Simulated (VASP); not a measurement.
# LaReN3 (Pm-3m) in VASP: a series of runs

Runs on LaReN3. Level: PBEsol. Tasks: single point.

Program: VASP 6.6.1. These are calculated values, not measurements. Logs are shortened: lines on timing, memory, paths and dates and some standing lists are left out, and cuts for length are marked.

## Step 1: The cell of the first run

The structure is cubic, space group Pm-3m (No. 221). Conventional cell: a = 3.924 Å, b = 3.924 Å, c = 3.924 Å, α = 90.00°, β = 90.00°, γ = 90.00°. Within 3.7 Å of La (site symmetry m-3m) lie 12 N at 2.77 Å and 8 Re at 3.40 Å. N (site symmetry 4/mmm) has 2 Re at 1.96 Å within 2.6 Å. Within 2.6 Å of Re (site symmetry m-3m) lie 6 N at 1.96 Å.

## Step 2: Single point, PBEsol

INCAR

```
SYSTEM = LaReN3
ALGO = Normal ; EDIFF = 1E-6
ENCUT = 600 ; GGA = PS
GGA_COMPAT = .False. ; ISIF = 2
ISMEAR = 0 ; LASPH = .True.
LCHARG = .True. ; LELF = .True.
LMAXMIX = 6 ; LREAL = .False.
LVHAR = .True. ; LWAVE = .False.
NBANDS = 24 ; NELM = 200
PREC = Accurate ; SIGMA = 0.1
```

KPOINTS

```
k-points
0
Gamma
  6 6 6
  0 0 0
```

POSCAR

```
LaReN3
1.0
    3.9240523935      0.0000000000      0.0000000000
    0.0000000000      3.9240523935      0.0000000000
    0.0000000000      0.0000000000      3.9240523935
La N Re
1 3 1
Direct
    0.0000000000      0.0000000000      0.0000000000
    0.0000000000      0.5000000000      0.5000000000
    0.5000000000      0.0000000000      0.5000000000
    0.5000000000      0.5000000000      0.0000000000
    0.5000000000      0.5000000000      0.5000000000
```

Potentials or basis: VASP PAW PBE potentials, release 64 (La, N, Re).

Run with:

```bash
$ cat potpaw_PBE.64/La/POTCAR potpaw_PBE.64/N/POTCAR potpaw_PBE.64/Re/POTCAR > POTCAR
$ mpirun -np 1 vasp_std > vasp.out
```

OUTCAR:

```text
SYSTEM = LaReN3
   EDIFF = 1E-6
   ENCUT = 600
   GGA = PS
   ISIF = 2
   ISMEAR = 0
   LASPH = .True.
   LREAL = .False.
   NELM = 200
   PREC = Accurate

 ion  position               nearest neighbor table
   1  0.000  0.000  0.000-   5 3.40   5 3.40   5 3.40   5 3.40   5 3.40   5 3.40   5 3.40   5 3.40

   2  0.000  0.500  0.500-   5 1.96   5 1.96
   3  0.500  0.000  0.500-   5 1.96   5 1.96
   4  0.500  0.500  0.000-   5 1.96   5 1.96
   5  0.500  0.500  0.500-   2 1.96   3 1.96   4 1.96   4 1.96   3 1.96   2 1.96   1 3.40   1 3.40
                             1 3.40   1 3.40   1 3.40   1 3.40   1 3.40   1 3.40

  LATTYP: Found a simple cubic cell.
 ALAT       =     3.9240523935

  Lattice vectors:

 A1 = (   3.9240523935,   0.0000000000,   0.0000000000)
 A2 = (   0.0000000000,   3.9240523935,   0.0000000000)
 A3 = (   0.0000000000,   0.0000000000,   3.9240523935)

Analysis of symmetry for initial positions (statically):
=====================================================================
 Subroutine PRICEL returns:
 Original cell was already a primitive cell.

 Routine SETGRP: Setting up the symmetry group for a
 simple cubic supercell.

 Subroutine GETGRP returns: Found 48 space group operations
 (whereof 48 operations were pure point group operations)
 out of a pool of 48 trial point group operations.

The static configuration has the point symmetry O_h .

Analysis of symmetry for dynamics (positions and initial velocities):
=====================================================================
 Subroutine PRICEL returns:
 Original cell was already a primitive cell.

 Routine SETGRP: Setting up the symmetry group for a
 simple cubic supercell.

 Subroutine GETGRP returns: Found 48 space group operations
 (whereof 48 operations were pure point group operations)
 out of a pool of 48 trial point group operations.

The dynamic configuration has the point symmetry O_h .

 Subroutine INISYM returns: Found 48 space group operations
 (whereof 48 operations are pure point group operations),
 and found     1 'primitive' translations

----------------------------------------------------------------------------------------

                                     Primitive cell

  volume of cell :      60.4233

  direct lattice vectors                    reciprocal lattice vectors
     3.924052393  0.000000000  0.000000000     0.254838595  0.000000000  0.000000000
     0.000000000  3.924052393  0.000000000     0.000000000  0.254838595  0.000000000
     0.000000000  0.000000000  3.924052393     0.000000000  0.000000000  0.254838595

  length of vectors
     3.924052393  3.924052393  3.924052393     0.254838595  0.254838595  0.254838595

  position of ions in fractional coordinates (direct lattice)
     0.000000000  0.000000000  0.000000000
     0.000000000  0.500000000  0.500000000
     0.500000000  0.000000000  0.500000000
     0.500000000  0.500000000  0.000000000
     0.500000000  0.500000000  0.500000000

  ion indices of the primitive-cell ions
   primitive index   ion index
                 1           1
                 2           2
                 3           3
                 4           4
                 5           5

----------------------------------------------------------------------------------------

 KPOINTS: k-points

Automatic generation of k-mesh.
 Grid dimensions read from file:
 generate k-points for:    6    6    6

 Generating k-lattice:

  Cartesian coordinates                     Fractional coordinates (reciprocal lattice)
     0.042473099  0.000000000  0.000000000     0.166666667  0.000000000  0.000000000
     0.000000000  0.042473099  0.000000000     0.000000000  0.166666667  0.000000000
     0.000000000  0.000000000  0.042473099     0.000000000  0.000000000  0.166666667

  Length of vectors
     0.042473099  0.042473099  0.042473099

  Shift w.r.t. Gamma in fractional coordinates (k-lattice)
     0.000000000  0.000000000  0.000000000

 Subroutine IBZKPT returns following result:
 ===========================================

 Found     20 irreducible k-points:

 Following reciprocal coordinates:
            Coordinates               Weight
  0.000000  0.000000  0.000000      1.000000
  0.166667  0.000000  0.000000      6.000000
  0.333333  0.000000  0.000000      6.000000
  0.500000  0.000000  0.000000      3.000000
  0.166667  0.166667  0.000000     12.000000
  0.333333  0.166667  0.000000     24.000000
[... 12 lines left out ...]
  0.500000  0.500000  0.333333      6.000000
  0.500000  0.500000  0.500000      1.000000
   k-points           NKPTS =     20   k-points in BZ     NKDIM =     20   number of bands    NBANDS=     24
   number of dos      NEDOS =    301   number of ions     NIONS =      5
   total plane-waves  NPLWV =  32768
   dimension x,y,z NGX =    32 NGY =   32 NGZ =   32
   dimension x,y,z NGXF=    64 NGYF=   64 NGZF=   64
   ions per type =               1   3   1
   NGX,Y,Z   is equivalent  to a cutoff of  13.56, 13.56, 13.56 a.u.
   NGXF,Y,Z  is equivalent  to a cutoff of  27.11, 27.11, 27.11 a.u.
 SYSTEM =  LaReN3
   PREC   = accura    normal or accurate (medium, high low for compatibility)
   ISTART =      0    job   : 0-new  1-cont  2-samecut
   ICHARG =      2    charge: 1-file 2-atom 10-const
   ISPIN  =      1    spin polarized calculation?
   LNONCOLLINEAR =      F non collinear calculations
   LSORBIT =      F    spin-orbit coupling
   LASPH  =      T    aspherical Exc in radial PAW
   ENCUT  =  600.0 eV  44.10 Ry    6.64 a.u.   7.84  7.84  7.84*2*pi/ulx,y,z
   NELM   =    200;   NELMIN=  2; NELMDL= -5     # of ELM steps
   EDIFF  = 0.1E-05   stopping-criterion for ELM
   LREAL  =      F    real-space projection
   EDIFFG = 0.1E-04   stopping-criterion for IOM
   NSW    =      0    number of steps for IOM
   IBRION =     -1    ionic relax: 0-MD 1-quasi-New 2-CG
   NFREE  =      0    steps in history (QN), initial steepest desc. (CG)
   ISIF   =      2    stress and relaxation
   ISYM   =      2    0-nonsym 1-usesym 2-fastsym
   POTIM  = 0.5000    time-step for ionic-motion
   TEBEG  =    0.0;   TEEND  =   0.0 temperature during run
   PSTRESS=    0.0 pullay stress
   NELECT =      33.0000    total number of electrons
   NUPDOWN=      -1.0000    fix difference up-down
   EMIN   =  10.00;   EMAX   =-10.00  energy-range for DOS
   EFERMI =   0.00;   METHOD = LEGACY
   ISMEAR =     0;   SIGMA  =   0.10  broadening in eV -4-tet -1-fermi 0-gaus
   EFERMI_NEDOS =   21; number of points for ismear=-14 and -15
   IALGO  =     38    algorithm
   IMIX   =      4    mixing-type and parameters
     AMIX     =   0.40;   BMIX     =  1.00
     AMIX_MAG =   1.60;   BMIX_MAG =  1.00
  volume/ion in A,a.u.               =      12.08        81.55
  Fermi-wavevector in a.u.,A,eV,Ry     =   1.338170  2.528775 24.363945  1.790699
  Thomas-Fermi vector in A             =   2.466662
   LORBIT       =      0    0 simple, 1 ext, 2 COOP (PROOUT), +10 PAW based schemes
   GGA     = PS    functional components
   LHFCALC =     F    Hartree Fock is set to
   AEXX    =    0.0000 exact exchange contribution
   IVDW    =     0    specifies the selected vdW correction
   LEPSILON=     F    determine dielectric tensor
   LRPA    =     F    only Hartree local field effects (RPA)
 non-spin polarized calculation
 Gauss-broadening in eV      SIGMA  =   0.10
  energy-cutoff  :      600.00
  volume of cell :       60.42
 maximum number of plane-waves:      2040
 NGX is ok and might be reduce to    32
   NGX = 15   NGY = 15   NGZ = 15

 number of electron      33.0000002 magnetization

 Free energy of the ion-electron system (eV)
  ---------------------------------------------------
  ext. energy  EPLUGINS =         0.00000000
  ---------------------------------------------------
  free energy    TOTEN  =       -48.74088112 eV

  energy without entropy =      -48.72956104  energy(sigma->0) =      -48.73522108

 E-fermi :   9.0193     XC(G=0): -12.3617

 val. band max:        8.9960884997   @ k =   0.1667   0.0000   0.0000
 cond. band min:       9.0331799322   @ k =   0.1667   0.1667   0.1667
 fundamental gap:      0.0370914325
 Fermi energy:         9.0192825603

 k-point     1 :       0.0000    0.0000    0.0000
  band No.  band energies     occupation
      1     -22.8946      2.00000
      2      -7.1119      2.00000
      3      -6.5704      2.00000
      4      -6.5704      2.00000
      5      -6.5704      2.00000
      6      -5.5944      2.00000
[... 16 lines left out ...]
     23      12.4767      0.00000
     24      12.4767      0.00000

 k-point     2 :       0.1667    0.0000    0.0000
  band No.  band energies     occupation
      1     -22.8792      2.00000
      2      -7.7673      2.00000
      3      -6.5483      2.00000
      4      -6.5483      2.00000
      5      -6.0757      2.00000
      6      -5.5687      2.00000
[... 16 lines left out ...]
     23      12.4303      0.00000
     24      12.4303      0.00000

 k-point     3 :       0.3333    0.0000    0.0000
  band No.  band energies     occupation
      1     -22.8482      2.00000
      2      -8.4583      2.00000
      3      -6.5036      2.00000
      4      -6.5036      2.00000
      5      -5.5163      2.00000
      6      -5.2519      2.00000
[... 16 lines left out ...]
     23      12.3766      0.00000
     24      12.3766      0.00000
[... 406 lines left out ...]
 k-point    19 :       0.5000    0.5000    0.3333
  band No.  band energies     occupation
      1     -22.7478      2.00000
      2      -7.3016      2.00000
      3      -7.3016      2.00000
      4      -6.9615      2.00000
      5      -5.1349      2.00000
      6      -4.3142      2.00000
[... 16 lines left out ...]
     23      12.5428      0.00000
     24      12.5535      0.00000

 k-point    20 :       0.5000    0.5000    0.5000
  band No.  band energies     occupation
      1     -22.7356      2.00000
      2      -7.1439      2.00000
      3      -7.1439      2.00000
      4      -7.1439      2.00000
      5      -4.6148      2.00000
      6      -4.6148      2.00000
[... 16 lines left out ...]
     23      12.6926      0.00000
     24      12.7374      0.00000

------------------------ aborting loop because EDIFF is reached ----------------------------------------

  FORCE on cell =-STRESS in cart. coord.  units (eV):
  Direction    XX          YY          ZZ          XY          YZ          ZX
  --------------------------------------------------------------------------------------
  -------------------------------------------------------------------------------------
  Total        0.7930228      0.7930228      0.7930228      0.0000000      0.0000000      0.0000000
  in kB       21.0277042     21.0277042     21.0277042      0.0000000      0.0000000      0.0000000
  external PRESSURE =      21.0277042 kB  Pullay stress =       0.0000000 kB

 VOLUME and BASIS-vectors are now :
 -----------------------------------------------------------------------------
  energy-cutoff  :      600.00
  volume of cell :       60.42
      direct lattice vectors                 reciprocal lattice vectors
     3.924052393  0.000000000  0.000000000     0.254838595  0.000000000  0.000000000
     0.000000000  3.924052393  0.000000000     0.000000000  0.254838595  0.000000000
     0.000000000  0.000000000  3.924052393     0.000000000  0.000000000  0.254838595

 POSITION                                       TOTAL-FORCE (eV/Angst)
 -----------------------------------------------------------------------------------
      0.00000      0.00000      0.00000         0.000000      0.000000      0.000000
      0.00000      1.96203      1.96203         0.000000      0.000000      0.000000
      1.96203      0.00000      1.96203         0.000000      0.000000      0.000000
      1.96203      1.96203      0.00000         0.000000      0.000000      0.000000
      1.96203      1.96203      1.96203         0.000000      0.000000      0.000000
 -----------------------------------------------------------------------------------
    total drift:                                0.000000     -0.000000     -0.000000

  FREE ENERGIE OF THE ION-ELECTRON SYSTEM (eV)
  ---------------------------------------------------
  free  energy   TOTEN  =       -48.7408811189 eV

  energy  without entropy=      -48.7295610378  energy(sigma->0) =      -48.73522108
```

It took 43 s on 1 thread of Intel Xeon 8259CL, shared host; peak memory 0.21 GiB.

Results:

- Free energy: -48.7409 eV
- Pressure: 2.1 GPa
- Band gap on the k mesh: zero (an odd number of electrons rules out a gap without spin polarisation)

Caveat: the PAW data sets were made with another functional, which shifts forces and pressure a little; spin-orbit coupling is left out, which moves the levels of the heavy elements; an odd number of electrons without spin polarisation forces a metal; a magnetic or distorted state may lie lower.

## Step 3: Single point, PBEsol

INCAR

```
SYSTEM = LaReN3
PREC     = Accurate       ! precision mode
ENCUT    = 600            ! plane-wave cutoff, eV
EDIFF    = 1E-6           ! SCF threshold, eV
ISMEAR   = 0              ! smearing method
SIGMA    = 0.05           ! smearing width, eV
LREAL    = .False.        ! projectors in reciprocal space
LASPH    = .True.         ! aspherical terms in the spheres
NELM     = 200            ! most SCF steps
ALGO     = Normal         ! electronic algorithm
ISIF     = 2              ! what is computed and relaxed
LWAVE    = .False.        ! write WAVECAR
LCHARG   = .False.        ! write CHGCAR
GGA      = PS             ! functional
NBANDS   = 24             ! bands
GGA_COMPAT= .False.      
LMAXMIX  = 6              ! l up to which the mixer works
```

KPOINTS

```
Automatic mesh
0
Gamma
  8 8 8
  0 0 0
```

Changes to POSCAR since step 2:

```diff
@@ -2,5 +2,5 @@
 1.0
-    3.9240523935      0.0000000000      0.0000000000
-    0.0000000000      3.9240523935      0.0000000000
-    0.0000000000      0.0000000000      3.9240523935
+    3.9221155874      0.0000000000      0.0000000000
+    0.0000000000      3.9221155874      0.0000000000
+    0.0000000000      0.0000000000      3.9221155874
 La N Re
```

Potentials or basis: VASP PAW PBE potentials, release 64 (La, N, Re).

Run with:

```bash
$ cat potpaw_PBE.64/La/POTCAR potpaw_PBE.64/N/POTCAR potpaw_PBE.64/Re/POTCAR > POTCAR
$ mpirun -np 1 vasp_std > vasp.out
```

OUTCAR:

```text
SYSTEM = LaReN3
   PREC = Accurate
   ENCUT = 600
   EDIFF = 1E-6
   ISMEAR = 0
   LREAL = .False.
   LASPH = .True.
   NELM = 200
   ISIF = 2
   GGA = PS

 ion  position               nearest neighbor table
   1  0.000  0.000  0.000-   5 3.40   5 3.40   5 3.40   5 3.40   5 3.40   5 3.40   5 3.40   5 3.40

   2  0.000  0.500  0.500-   5 1.96   5 1.96
   3  0.500  0.000  0.500-   5 1.96   5 1.96
   4  0.500  0.500  0.000-   5 1.96   5 1.96
   5  0.500  0.500  0.500-   2 1.96   3 1.96   4 1.96   4 1.96   3 1.96   2 1.96   1 3.40   1 3.40
                             1 3.40   1 3.40   1 3.40   1 3.40   1 3.40   1 3.40
[... 853 lines left out ...]
  -------------------------------------------------------------------------------------
  Total        0.9395866      0.9395866      0.9395866      0.0000000     -0.0000000      0.0000000
  in kB       24.9508998     24.9508998     24.9508998      0.0000000     -0.0000000      0.0000000
  external PRESSURE =      24.9508998 kB  Pullay stress =       0.0000000 kB

 VOLUME and BASIS-vectors are now :
 -----------------------------------------------------------------------------
  energy-cutoff  :      600.00
  volume of cell :       60.33
      direct lattice vectors                 reciprocal lattice vectors
     3.922115587  0.000000000  0.000000000     0.254964439  0.000000000  0.000000000
     0.000000000  3.922115587  0.000000000     0.000000000  0.254964439  0.000000000
     0.000000000  0.000000000  3.922115587     0.000000000  0.000000000  0.254964439

 POSITION                                       TOTAL-FORCE (eV/Angst)
 -----------------------------------------------------------------------------------
      0.00000      0.00000      0.00000         0.000000      0.000000      0.000000
      0.00000      1.96106      1.96106         0.000000      0.000000      0.000000
      1.96106      0.00000      1.96106         0.000000      0.000000      0.000000
      1.96106      1.96106      0.00000         0.000000      0.000000      0.000000
      1.96106      1.96106      1.96106         0.000000      0.000000      0.000000
 -----------------------------------------------------------------------------------
    total drift:                                0.000000     -0.000000     -0.000000

  FREE ENERGIE OF THE ION-ELECTRON SYSTEM (eV)
  ---------------------------------------------------
  free  energy   TOTEN  =       -48.7807411786 eV

  energy  without entropy=      -48.7767529117  energy(sigma->0) =      -48.77874705
```

OSZICAR:

```text
N       E                     dE             d eps       ncg     rms          rms(c)
DAV:   1     0.276144184836E+03    0.27614E+03   -0.14734E+04  2464   0.227E+03
DAV:   2    -0.413257140174E+00   -0.27656E+03   -0.24257E+03  2800   0.426E+02
DAV:   3    -0.525340741970E+02   -0.52121E+02   -0.48531E+02  3024   0.172E+02
DAV:   4    -0.572752241801E+02   -0.47411E+01   -0.44067E+01  3024   0.431E+01
DAV:   5    -0.577343914249E+02   -0.45917E+00   -0.45736E+00  2568   0.137E+01    0.685E+01
DAV:   6    -0.495060844434E+02    0.82283E+01   -0.65987E+01  3152   0.932E+01    0.105E+01
DAV:   7    -0.490030548677E+02    0.50303E+00   -0.97730E+00  3216   0.485E+01    0.180E+01
DAV:   8    -0.488001870004E+02    0.20287E+00   -0.11666E+00  3280   0.192E+01    0.301E+00
DAV:   9    -0.487816241137E+02    0.18563E-01   -0.85583E-02  3216   0.454E+00    0.505E-01
DAV:  10    -0.487804584554E+02    0.11657E-02   -0.17105E-02  3152   0.174E+00    0.199E-01
DAV:  11    -0.487806540530E+02   -0.19560E-03   -0.13390E-03  2720   0.341E-01    0.141E-01
DAV:  12    -0.487807349518E+02   -0.80899E-04   -0.32354E-04  2824   0.146E-01    0.278E-02
DAV:  13    -0.487807366495E+02   -0.16977E-05   -0.60722E-05  2880   0.111E-01    0.175E-02
DAV:  14    -0.487807405804E+02   -0.39309E-05   -0.32888E-05  2800   0.528E-02    0.110E-02
DAV:  15    -0.487807411786E+02   -0.59817E-06   -0.80336E-06  2616   0.260E-02
   1 F= -.48780741E+02 E0= -.48778747E+02  d E =-.398827E-02
```

stdout:

```text
POSCAR found type information on POSCAR LaN Re
 POSCAR found :  3 types and       5 ions
 scaLAPACK will be used
 -----------------------------------------------------------------------------
|                                                                             |
|                                                                             |
|     You enforced a specific xc type in the INCAR file but a different       |
|     I HOPE YOU KNOW WHAT YOU ARE DOING!                                     |
|                                                                             |
 -----------------------------------------------------------------------------

 LDA part: xc-table for (Slater+PW92), standard interpolation
 POSCAR, INCAR and KPOINTS ok, starting setup
 FFT: planning ... GRIDC
 FFT: planning ... GRID_SOFT
 FFT: planning ... GRID
 WAVECAR not read
 entering main loop
```

Run time: 61 s. Hardware: 1 thread of Intel Xeon 8259CL, shared host; peak memory 0.24 GiB.

Results:

| Quantity | Value |
| --- | --- |
| Free energy | -48.7807 eV |
| Pressure | 2.5 GPa |
| Band gap on the k mesh | zero (an odd number of electrons rules out a gap without spin polarisation) |

Caveat: the PAW data sets were made with another functional, which shifts forces and pressure a little; spin-orbit coupling is left out, which moves the levels of the heavy elements; an odd number of electrons without spin polarisation forces a metal; a magnetic or distorted state may lie lower.

The gap in the log of VASP goes by the Fermi energy; the results here count the filled bands.